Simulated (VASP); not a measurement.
# A vacancy on the Nb site in NbSi2, part 2 of 2

Aim: the formation energy and local structure of a vacancy on the Nb site in NbSi2. The start is a cell from a database of measured crystal structures.

VASP 6.6.1, plane waves and PAW; the level of theory is named at each step.

So far. Step 5 (Reference Si): The run ended after 3 ionic steps, 0.004 eV below its first step, once forces and stress met EDIFFG = -0.02. Step 5 (Reference Si): Energy at zero smearing: -10.84425 eV.

**6. Relaxing the defect (continued)**

The steps of the relaxation:

| step | energy less that of the first step (eV) | largest force (eV/Å) |
| --- | --- | --- |
| 1 | 0.0000 | 0.9340 |
| 2 | -0.1480 | 0.7355 |
| 3 | -0.3278 | 0.3490 |
| 4 | -0.3298 | 0.3209 |
| 5 | -0.3757 | 0.1480 |
| 6 | -0.3805 | 0.1596 |
| 7 | -0.3941 | 0.0565 |
| 8 | -0.3951 | 0.0574 |
| 9 | -0.3967 | 0.0303 |
| 10 | -0.3967 | 0.0321 |
| 11 | -0.3973 | 0.0154 |

The atoms that moved most (Å):

| atom | dx | dy | dz | length |
| --- | --- | --- | --- | --- |
| Si17 | 0.060 | -0.134 | 0.082 | 0.168 |
| Si30 | -0.060 | 0.134 | 0.082 | 0.168 |
| Si23 | 0.083 | -0.121 | -0.068 | 0.162 |
| Si32 | -0.083 | 0.121 | -0.068 | 0.162 |
| Si27 | 0.060 | -0.023 | -0.015 | 0.066 |
| Si12 | -0.060 | 0.023 | -0.015 | 0.066 |
| Si14 | -0.005 | -0.065 | 0.013 | 0.066 |
| Si25 | 0.005 | 0.065 | 0.013 | 0.066 |

The relaxed structure:

```
Nb Si
1.0
    -7.22068    4.16886    6.63282
     7.22068   -4.16886    6.63282
     2.40689    4.16886   -6.63282
Nb Si
11 24
Direct
  0.83300 0.58300 0.25000
  0.83332 0.08332 0.75000
  0.33384 0.58384 0.75000
  0.67094 0.66818 0.50434
  0.16524 0.16722 0.50185
  0.16537 0.66339 0.99815
  0.66384 0.16661 0.99566
  0.25249 0.49828 0.25267
  0.74561 0.99982 0.24733
  0.75340 0.50402 0.75394
  0.25008 0.99946 0.74606
  0.16460 0.23650 0.23664
  0.66401 0.74318 0.24003
  0.65611 0.23900 0.72651
  0.16321 0.74535 0.74264
  0.83731 0.49565 0.49992
  0.32722 0.00060 0.48213
  0.34061 0.49788 0.00389
  0.83555 0.99685 0.00110
  0.59146 0.66867 0.76073
  0.08969 0.16903 0.75893
  0.09196 0.67105 0.26317
  0.57124 0.16664 0.24812
  0.50271 0.42057 0.75736
  0.01249 0.92960 0.77349
  0.00314 0.42397 0.25997
  0.49986 0.92796 0.26336
  0.49575 0.83446 0.49890
  0.99399 0.33672 0.49611
  0.01847 0.84508 0.01787
  0.49572 0.33738 0.00008
  0.41853 0.32312 0.25188
  0.90788 0.82879 0.23683
  0.91010 0.33076 0.74107
  0.40793 0.83073 0.73927
```

Numbers from this step:

| Property | Result |
| --- | --- |
| electronic cycles | 104 |
| electrons | 217 |
| free energy (TOTEN) | -257.0930 eV |
| energy at zero smearing | -257.0949 eV |
| Fermi energy | 8.308 eV |
| metallic | yes |

Valence density in the ab plane at fractional z = 0.250, through the centre, with atoms of Nb and Si within 0.45 Å of it. It is the smooth field of the valence electrons, not physical close to the nuclei.

Ten steps, logarithmic in the rise over the least value, from '0' (0.0 e/Å³) to '9' (4.4 e/Å³), each cell a mean:
```
444444433323444455457999754444
444444444334442145446777544455
444444444444553344444554455445
433344444444554444445554454024
433344444444444334454555554344
444444444444443334430455455554
444455444444433344433454445444
541245444444444444555544566544
543454444444444444444446888755
555554456544444444444468999754
455445788754444444444468998644
555447999864444444444457776545
455557999854444444444444544455
045446787544444444444444444453
345444554445555443334444444553
444445544454234443334444444555
334455555554134443344444444444
334431455444455444444444444443
344432444444444544454444444433
444554443323334430354434444444
444444332222234433454444444444
444443322112234455544566544444
444443322112234455445788754444
444444332222344555457999864444
```
Columns run along a (10.7 Å), rows up along b (10.7 Å). Atoms in or near the plane, at fractional coordinates: Nb at (0.83, 0.58), Nb at (0.25, 0.50), Nb at (0.75, 0.00), Si at (0.16, 0.24), Si at (0.66, 0.74), Si at (0.09, 0.67), Si at (0.57, 0.17), Si at (0.00, 0.42), Si at (0.50, 0.93), Si at (0.42, 0.32), Si at (0.91, 0.83).

The run ended after 11 ionic steps, 0.397 eV below its first step, once the forces on the free atoms met EDIFFG = -0.03.

The 10 first neighbours (Si) lie 2.72 Å from the site on average (2.63 to 2.84) in the perfect crystal and 2.63 Å on average after the relaxation (-3.1 %, spread from 2.49 to 2.81 Å).

**7. Putting the energies together**

This step: point defect, PBE; plane waves and PAW (VASP 6.6.1).

No new run; the numbers come from the runs before.

Numbers from this step:

| Property | Result |
| --- | --- |
| formation energy of the neutral defect | 3.800 eV |
| host formation enthalpy | -0.5539 eV/atom |

Formation energy:

| formation energy (eV) | largest move (Å) |
| --- | --- |
| 3.8 | 0.168 |

E_f is E(defect cell) less E(perfect cell), corrected for the atoms exchanged with their references.

References, in eV an atom: Nb -10.075 (crystal Im-3m) and Si -5.422 (crystal Fd-3m). They were run at the supercell's cutoff and functional, without U, and count both elements from their own phases.

**8. Defect, other settings**

This step: PBE; plane waves and PAW (Nb_pv, Si) (VASP 6.6.1).

The run is repeated with some settings moved, to see what they change.

INCAR reads:

```
SYSTEM = Nb11Si24
PREC = Normal
ENCUT = 300
EDIFF = 1E-05
NELM = 120
ISMEAR = 1
SIGMA = 0.2
LREAL = Auto
ALGO = Fast
GGA = PE
NBANDS = 136
LASPH = .TRUE.
LORBIT = 11
LWAVE = .FALSE.
LCHARG = .FALSE.
KPAR = 4
ISYM = -1
```

POSCAR reads:

```
Nb11Si24
1.0
   -7.2206827098      4.1688631062      6.6328203778
    7.2206827098     -4.1688631062      6.6328203778
    2.4068942366      4.1688631062     -6.6328203778
Nb Si
11 24
Direct
    0.8330010348      0.5830010348      0.2500000000
    0.8333150278      0.0833150278      0.7500000000
    0.3338354636      0.5838354636      0.7500000000
    0.6709419653      0.6681774191      0.5043353846
    0.1652401114      0.1672180121      0.5018459601
    0.1653720520      0.6633941513      0.9981540399
    0.6638420345      0.1666065807      0.9956646154
    0.2524864593      0.4982809012      0.2526694266
    0.7456114746      0.9998170327      0.2473305734
    0.7533973016      0.5040206442      0.7539414696
    0.2500791745      0.9994558319      0.7460585304
    0.1646012312      0.2364959215      0.2366372578
    0.6640061898      0.7431785395      0.2400346722
    0.6561096007      0.2390013494      0.7265085693
    0.1632079230      0.7453511150      0.7426362279
    0.8373079308      0.4956480247      0.4999244576
    0.3272167875      0.0005981057      0.4821325867
    0.3406103121      0.4978840116      0.0038928408
    0.8355545158      0.9968463733      0.0010994422
    0.5914610750      0.6686680950      0.7607348825
    0.0896929684      0.1690324830      0.7589304274
    0.0919584595      0.6710495350      0.2631685221
    0.5712387869      0.1666416420      0.2481165194
    0.5027148871      0.4205716951      0.7573637721
    0.0124927801      0.9296010314      0.7734914307
    0.0031438673      0.4239715176      0.2599653278
    0.4998586637      0.9279639734      0.2633627422
    0.4957469311      0.8344550736      0.4989005578
    0.9939911707      0.3367174712      0.4961071592
    0.0184655190      0.8450842008      0.0178674133
    0.4957235670      0.3373834732      0.0000755424
    0.4185251226      0.3231222676      0.2518834806
    0.9078810129      0.8287899374      0.2368314779
    0.9101020555      0.3307625410      0.7410695726
    0.4079332125      0.8307261925      0.7392651175
```

KPOINTS reads:

```
Automatic mesh
0
Monkhorst-Pack
5 5 5
0 0 0
```

The projector-augmented-wave data sets are Nb_pv and Si (PBE family, release 64).

The run is started by

```sh
> mpirun -np 4 vasp_std
```

Wall time 16 min (4 MPI ranks of Intel Xeon Platinum 8259CL at 2.50GHz (Skylake/Cascade Lake), shared host).

The run was stopped at its time limit, and its numbers are not used.

**9. Results**

| Property | Result |
| --- | --- |
| formation energy at charge 0 | 3.800 eV |
| host formation enthalpy | -0.554 eV/atom |

**Reading.** A vacancy on the Nb site costs 3.80 eV, with every exchanged atom at the energy of its element. The 10 first neighbours (Si) lie 2.72 Å from the site on average (2.63 to 2.84) in the perfect crystal and 2.63 Å on average after the relaxation (-3.1 %, spread from 2.49 to 2.81 Å). With metallic smearing the value can move by tenths of an eV with the k mesh. The supercell of 36 atoms is small, so interactions between images remain.

[Lines on the potential files, build, host, timing and source positions are cut from VASP's logs without a mark.]

[Logs are printed without paths, hosts, clocks, repeated set-up lines and the standing remarks that a program may print on its own settings, such as how far it seeks lower states.]

[Hosts, paths, dates, database ids (printed as entryN), source tags and the programs' standing remarks are cut or masked in the printed files.]

[Runs that stopped without an error message from VASP are left out.]

[In band tables of VASP the shares of atoms and orbitals are scaled to a sum of 1 inside the atoms' spheres.]
